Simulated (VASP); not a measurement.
# LuBi2ClO4 (P4/mmm) in VASP: single point with PBEsol

Aim: the single point of LuBi2ClO4 with PBEsol.

All numbers are computed with VASP 6.6.1; they aren't measurements. Logs are shortened: lines on timing, memory, paths and dates and some standing lists are left out, and cuts for length are marked.

## 1. The cell of the first run

It takes space group P4/mmm (No. 123, tetragonal). Conventional cell: a = 3.823 Å, b = 3.823 Å, c = 8.856 Å, α = 90.00°, β = 90.00°, γ = 90.00°. Within 3.1 Å of Lu (site symmetry 4/mmm) lie 8 O at 2.34 Å. Bi (site symmetry 4mm) has 4 O at 2.23 Å within 2.9 Å. Within 4.5 Å of Cl (site symmetry 4/mmm) lie 8 Bi at 3.33 Å and 8 O at 3.63 Å and 4 Cl at 3.82 Å and 2 Lu at 4.43 Å. Within 2.9 Å of O (site symmetry 2mm) lie 2 Bi at 2.23 Å and 2 Lu at 2.34 Å and 5 O at 2.69 to 2.70 Å.

## 2. Single point, PBEsol

The input, POSCAR:

```
LuBi2ClO4
1.0
    3.8232000000      0.0000000000      0.0000000000
    0.0000000000      3.8232000000      0.0000000000
    0.0000000000      0.0000000000      8.8560000000
Lu Bi Cl O
1 2 1 4
Direct
    0.0000000000      0.0000000000      0.0000000000
    0.5000000000      0.5000000000      0.7193000000
    0.5000000000      0.5000000000      0.2807000000
    0.0000000000      0.0000000000      0.5000000000
    0.5000000000      0.0000000000      0.8480000000
    0.0000000000      0.5000000000      0.8480000000
    0.5000000000      0.0000000000      0.1520000000
    0.0000000000      0.5000000000      0.1520000000
```

The input, INCAR.step1:

```
SYSTEM = LuBi2ClO4
PREC = Accurate ; ENCUT = 520
EDIFF = 1E-6 ; ISMEAR = 0
SIGMA = 0.01 ; LREAL = .FALSE.
LASPH = .TRUE. ; NELM = 80
ALGO = Normal ; ISIF = 2
LWAVE = .FALSE. ; LCHARG = .TRUE.
GGA = PS ; NBANDS = 53
```

The input, KPOINTS.step1:

```
regular mesh
0
G
  5 5 2
  0 0 0
```

The input, INCAR.step2:

```
SYSTEM = LuBi2ClO4
PREC = Accurate ; ENCUT = 520
EDIFF = 1E-6 ; ISMEAR = -5
SIGMA = 0.01 ; LREAL = .FALSE.
LASPH = .TRUE. ; NELM = 80
ALGO = Normal ; ISIF = 2
LWAVE = .FALSE. ; LCHARG = .FALSE.
GGA = PS ; LORBIT = 11
NEDOS = 2001 ; ICHARG = 11
```

The input, KPOINTS.step2:

```
regular mesh
0
G
  8 8 3
  0 0 0
```

Potentials or basis: VASP PAW PBE potentials, release 64 (Lu, Bi_d, Cl, O).

Launch:

```
cat potpaw_PBE.64/Lu/POTCAR potpaw_PBE.64/Bi_d/POTCAR potpaw_PBE.64/Cl/POTCAR potpaw_PBE.64/O/POTCAR > POTCAR
cp INCAR.step1 INCAR
cp KPOINTS.step1 KPOINTS
mpirun -np 1 vasp_std > vasp.out
cp INCAR.step2 INCAR
cp KPOINTS.step2 KPOINTS
mpirun -np 1 vasp_std > vasp.out
```

OUTCAR:

```text
SYSTEM = LuBi2ClO4
   PREC = Accurate
   ENCUT = 520
   EDIFF = 1E-6
   ISMEAR = -5
   LREAL = .FALSE.
   LASPH = .TRUE.
   NELM = 80
   ISIF = 2
   GGA = PS
   LORBIT = 11
   ICHARG = 11

 ion  position               nearest neighbor table
   1  0.000  0.000  0.000-   5 2.34   6 2.34   7 2.34   8 2.34   6 2.34   8 2.34   5 2.34   7 2.34
                             2 3.67   3 3.67   2 3.67   3 3.67   2 3.67   3 3.67   2 3.67   3 3.67
   2  0.500  0.500  0.719-   5 2.23   6 2.23   5 2.23   6 2.23   1 3.67   1 3.67   1 3.67   1 3.67
                             3 3.88
   3  0.500  0.500  0.281-   7 2.23   8 2.23   7 2.23   8 2.23   1 3.67   1 3.67   1 3.67   1 3.67
                             2 3.88
   4  0.000  0.000  0.500-
   5  0.500  0.000  0.848-   2 2.23   2 2.23   1 2.34   1 2.34
   6  0.000  0.500  0.848-   2 2.23   2 2.23   1 2.34   1 2.34
   7  0.500  0.000  0.152-   3 2.23   3 2.23   1 2.34   1 2.34
   8  0.000  0.500  0.152-   3 2.23   3 2.23   1 2.34   1 2.34

  LATTYP: Found a simple tetragonal cell.
 ALAT       =     3.8232000000
 C/A-ratio  =     2.3163841808

  Lattice vectors:

 A1 = (   3.8232000000,   0.0000000000,   0.0000000000)
 A2 = (   0.0000000000,   3.8232000000,   0.0000000000)
 A3 = (   0.0000000000,   0.0000000000,   8.8560000000)

Analysis of symmetry for initial positions (statically):
=====================================================================
 Subroutine PRICEL returns:
 Original cell was already a primitive cell.

 Routine SETGRP: Setting up the symmetry group for a
 simple tetragonal supercell.

 Subroutine GETGRP returns: Found 16 space group operations
 (whereof 16 operations were pure point group operations)
 out of a pool of 16 trial point group operations.

The static configuration has the point symmetry D_4h.

Analysis of symmetry for dynamics (positions and initial velocities):
=====================================================================
 Subroutine PRICEL returns:
 Original cell was already a primitive cell.

 Routine SETGRP: Setting up the symmetry group for a
 simple tetragonal supercell.

 Subroutine GETGRP returns: Found 16 space group operations
 (whereof 16 operations were pure point group operations)
 out of a pool of 16 trial point group operations.

The dynamic configuration has the point symmetry D_4h.

 Subroutine INISYM returns: Found 16 space group operations
 (whereof 16 operations are pure point group operations),
 and found     1 'primitive' translations

----------------------------------------------------------------------------------------

                                     Primitive cell

  volume of cell :     129.4469

  direct lattice vectors                    reciprocal lattice vectors
     3.823200000  0.000000000  0.000000000     0.261560996  0.000000000  0.000000000
     0.000000000  3.823200000  0.000000000     0.000000000  0.261560996  0.000000000
     0.000000000  0.000000000  8.856000000     0.000000000  0.000000000  0.112917796

  length of vectors
     3.823200000  3.823200000  8.856000000     0.261560996  0.261560996  0.112917796

  position of ions in fractional coordinates (direct lattice)
     0.000000000  0.000000000  0.000000000
     0.500000000  0.500000000  0.719300000
     0.500000000  0.500000000  0.280700000
     0.000000000  0.000000000  0.500000000
     0.500000000  0.000000000  0.848000000
     0.000000000  0.500000000  0.848000000
     0.500000000  0.000000000  0.152000000
     0.000000000  0.500000000  0.152000000

  ion indices of the primitive-cell ions
   primitive index   ion index
                 1           1
                 2           2
                 3           3
                 4           4
                 5           5
                 6           6
                 7           7
                 8           8

----------------------------------------------------------------------------------------

 KPOINTS: regular mesh

Automatic generation of k-mesh.
 Grid dimensions read from file:
 generate k-points for:    8    8    3

 Generating k-lattice:

  Cartesian coordinates                     Fractional coordinates (reciprocal lattice)
     0.032695125  0.000000000  0.000000000     0.125000000  0.000000000  0.000000000
     0.000000000  0.032695125  0.000000000     0.000000000  0.125000000  0.000000000
     0.000000000  0.000000000  0.037639265     0.000000000  0.000000000  0.333333333

  Length of vectors
     0.032695125  0.032695125  0.037639265

  Shift w.r.t. Gamma in fractional coordinates (k-lattice)
     0.000000000  0.000000000  0.000000000

 TETIRR: Found    292 inequivalent tetrahedra from     1152

 Subroutine IBZKPT returns following result:
 ===========================================

 Found     30 irreducible k-points:

 Following reciprocal coordinates:
            Coordinates               Weight
  0.000000  0.000000  0.000000      1.000000
  0.125000  0.000000  0.000000      4.000000
  0.250000  0.000000  0.000000      4.000000
  0.375000  0.000000  0.000000      4.000000
  0.500000  0.000000  0.000000      2.000000
  0.125000  0.125000  0.000000      4.000000
[... 16 lines left out ...]
  0.375000  0.125000  0.333333     16.000000
  0.500000  0.125000  0.333333      8.000000
 [... further k-points ...]
   k-points           NKPTS =     30   k-points in BZ     NKDIM =     30   number of bands    NBANDS=     51
   number of dos      NEDOS =   2001   number of ions     NIONS =      8
   total plane-waves  NPLWV =  54880
   dimension x,y,z NGX =    28 NGY =   28 NGZ =   70
   dimension x,y,z NGXF=    56 NGYF=   56 NGZF=  140
   ions per type =               1   2   1   4
   NGX,Y,Z   is equivalent  to a cutoff of  12.18, 12.18, 13.14 a.u.
   NGXF,Y,Z  is equivalent  to a cutoff of  24.35, 24.35, 26.28 a.u.
 SYSTEM =  LuBi2ClO4
   PREC   = accura    normal or accurate (medium, high low for compatibility)
   ISTART =      0    job   : 0-new  1-cont  2-samecut
   ICHARG =     11    charge: 1-file 2-atom 10-const
   ISPIN  =      1    spin polarized calculation?
   LNONCOLLINEAR =      F non collinear calculations
   LSORBIT =      F    spin-orbit coupling
   LASPH  =      T    aspherical Exc in radial PAW
   ENCUT  =  520.0 eV  38.22 Ry    6.18 a.u.   7.11  7.11 16.47*2*pi/ulx,y,z
   NELM   =     80;   NELMIN=  2; NELMDL=  0     # of ELM steps
   EDIFF  = 0.1E-05   stopping-criterion for ELM
   LREAL  =      F    real-space projection
   EDIFFG = 0.1E-04   stopping-criterion for IOM
   NSW    =      0    number of steps for IOM
   IBRION =     -1    ionic relax: 0-MD 1-quasi-New 2-CG
   NFREE  =      0    steps in history (QN), initial steepest desc. (CG)
   ISIF   =      2    stress and relaxation
   ISYM   =      2    0-nonsym 1-usesym 2-fastsym
   POTIM  = 0.5000    time-step for ionic-motion
   TEBEG  =    0.0;   TEEND  =   0.0 temperature during run
   PSTRESS=    0.0 pullay stress
   NELECT =      86.0000    total number of electrons
   NUPDOWN=      -1.0000    fix difference up-down
   EMIN   =  10.00;   EMAX   =-10.00  energy-range for DOS
   EFERMI =   0.00;   METHOD = LEGACY
   ISMEAR =    -5;   SIGMA  =   0.01  broadening in eV -4-tet -1-fermi 0-gaus
   EFERMI_NEDOS =   21; number of points for ismear=-14 and -15
   IALGO  =     38    algorithm
   IMIX   =      4    mixing-type and parameters
     AMIX     =   0.40;   BMIX     =  1.00
     AMIX_MAG =   1.60;   BMIX_MAG =  1.00
  volume/ion in A,a.u.               =      16.18       109.19
  Fermi-wavevector in a.u.,A,eV,Ry     =   1.428490  2.699454 27.763813  2.040583
  Thomas-Fermi vector in A             =   2.548546
   LORBIT       =     11    0 simple, 1 ext, 2 COOP (PROOUT), +10 PAW based schemes
   GGA     = PS    functional components
   LHFCALC =     F    Hartree Fock is set to
   AEXX    =    0.0000 exact exchange contribution
   IVDW    =     0    specifies the selected vdW correction
   LEPSILON=     F    determine dielectric tensor
   LRPA    =     F    only Hartree local field effects (RPA)
 non-spin polarized calculation
 Fermi weights with tetrahedron method with Bloechl corrections
  energy-cutoff  :      520.00
  volume of cell :      129.45
 maximum number of plane-waves:      3518

 number of electron      85.9999988 magnetization

 Free energy of the ion-electron system (eV)
  ---------------------------------------------------
  ext. energy  EPLUGINS =         0.00000000
  ---------------------------------------------------
  free energy    TOTEN  =       -52.86346063 eV

  energy without entropy =      -52.86346063  energy(sigma->0) =      -52.86346063

 E-fermi :   4.6610     XC(G=0): -10.9473

 val. band max:        4.6468717669   @ k =   0.5000   0.5000   0.0000
 cond. band min:       5.7417139986   @ k =   0.0000   0.0000   0.0000
 fundamental gap:      1.0948422317
 Fermi energy:         4.6609777500

 k-point     1 :       0.0000    0.0000    0.0000
  band No.  band energies     occupation
      1     -49.0817      2.00000
      2     -19.9931      2.00000
      3     -19.8168      2.00000
      4     -19.8168      2.00000
      5     -17.6161      2.00000
      6     -17.6107      2.00000
[... 43 lines left out ...]
     50      10.6128      0.00000
     51      10.9671      0.00000

 k-point     2 :       0.1250    0.0000    0.0000
  band No.  band energies     occupation
      1     -49.0812      2.00000
      2     -19.9815      2.00000
      3     -19.8591      2.00000
      4     -19.8151      2.00000
      5     -17.6032      2.00000
      6     -17.6000      2.00000
[... 43 lines left out ...]
     50      10.3605      0.00000
     51      11.1442      0.00000

 k-point     3 :       0.2500    0.0000    0.0000
  band No.  band energies     occupation
      1     -49.0800      2.00000
      2     -19.9581      2.00000
      3     -19.9531      2.00000
      4     -19.8110      2.00000
      5     -17.5760      2.00000
      6     -17.5742      2.00000
[... 43 lines left out ...]
     50      10.5513      0.00000
     51      11.3211      0.00000
[... 1027 lines left out ...]
 k-point    23 :       0.3750    0.1250    0.3333
  band No.  band energies     occupation
      1     -49.0784      2.00000
      2     -20.0510      2.00000
      3     -19.9124      2.00000
      4     -19.8490      2.00000
      5     -17.5471      2.00000
      6     -17.5426      2.00000
[... 43 lines left out ...]
     50      10.9196      0.00000
     51      11.3982      0.00000

 k-point    24 :       0.5000    0.1250    0.3333
  band No.  band energies     occupation
      1     -49.0779      2.00000
      2     -20.0891      2.00000
      3     -19.9003      2.00000
      4     -19.8473      2.00000
      5     -17.5453      2.00000
      6     -17.5270      2.00000
[... 43 lines left out ...]
     50      10.8608      0.00000
     51      11.4235      0.00000

 [... further k-points ...]

------------------------ aborting loop because EDIFF is reached ----------------------------------------

  FORCE on cell =-STRESS in cart. coord.  units (eV):
  Direction    XX          YY          ZZ          XY          YZ          ZX
  --------------------------------------------------------------------------------------
  -------------------------------------------------------------------------------------
  Total       -0.5626676     -0.5626676     -0.9689719      0.0000000      0.0000000      0.0000000
  in kB       -6.9641934     -6.9641934    -11.9930629      0.0000000      0.0000000      0.0000000
  external PRESSURE =      -8.6404832 kB  Pullay stress =       0.0000000 kB

 VOLUME and BASIS-vectors are now :
 -----------------------------------------------------------------------------
  energy-cutoff  :      520.00
  volume of cell :      129.45
      direct lattice vectors                 reciprocal lattice vectors
     3.823200000  0.000000000  0.000000000     0.261560996  0.000000000  0.000000000
     0.000000000  3.823200000  0.000000000     0.000000000  0.261560996  0.000000000
     0.000000000  0.000000000  8.856000000     0.000000000  0.000000000  0.112917796

 POSITION                                       TOTAL-FORCE (eV/Angst)
 -----------------------------------------------------------------------------------
      0.00000      0.00000      0.00000         0.000000      0.000000     -0.000000
      1.91160      1.91160      6.37012        -0.000000      0.000000      0.114534
      1.91160      1.91160      2.48588         0.000000      0.000000     -0.114534
      0.00000      0.00000      4.42800         0.000000      0.000000     -0.000000
      1.91160      0.00000      7.50989         0.000000      0.000000     -0.005024
      0.00000      1.91160      7.50989         0.000000     -0.000000     -0.005024
      1.91160      0.00000      1.34611        -0.000000      0.000000      0.005024
      0.00000      1.91160      1.34611         0.000000      0.000000      0.005024
 -----------------------------------------------------------------------------------
    total drift:                               -0.000000      0.000000      0.000000

  FREE ENERGIE OF THE ION-ELECTRON SYSTEM (eV)
  ---------------------------------------------------
  free  energy   TOTEN  =       -52.8634606280 eV

  energy  without entropy=      -52.8634606280  energy(sigma->0) =      -52.86346063

 total charge

# of ion       s       p       d       f       tot
--------------------------------------------------
    1        2.203   6.120   0.766  14.139  23.228
    2        1.587   0.975  10.037   0.000  12.599
    3        1.587   0.975  10.037   0.000  12.599
    4        1.590   3.486   0.000   0.000   5.076
    5        1.565   3.444   0.000   0.000   5.008
    6        1.565   3.444   0.000   0.000   5.008
    7        1.565   3.444   0.000   0.000   5.008
    8        1.565   3.444   0.000   0.000   5.008
--------------------------------------------------
tot         13.224  25.331  20.839  14.139  73.533
```

Run time: 5 min. Hardware: 1 thread of Intel Xeon 8481C, shared host; peak memory 0.34 GiB.

What came out:

| Property | Result |
| --- | --- |
| Valence electrons inside the program's atomic spheres | Lu 23.23; Bi 12.60; Cl 5.08; O 5.01 |

Caveat: the PAW data sets were made with another functional, which shifts forces and pressure a little; spin-orbit coupling is left out, which moves the levels of the heavy elements.
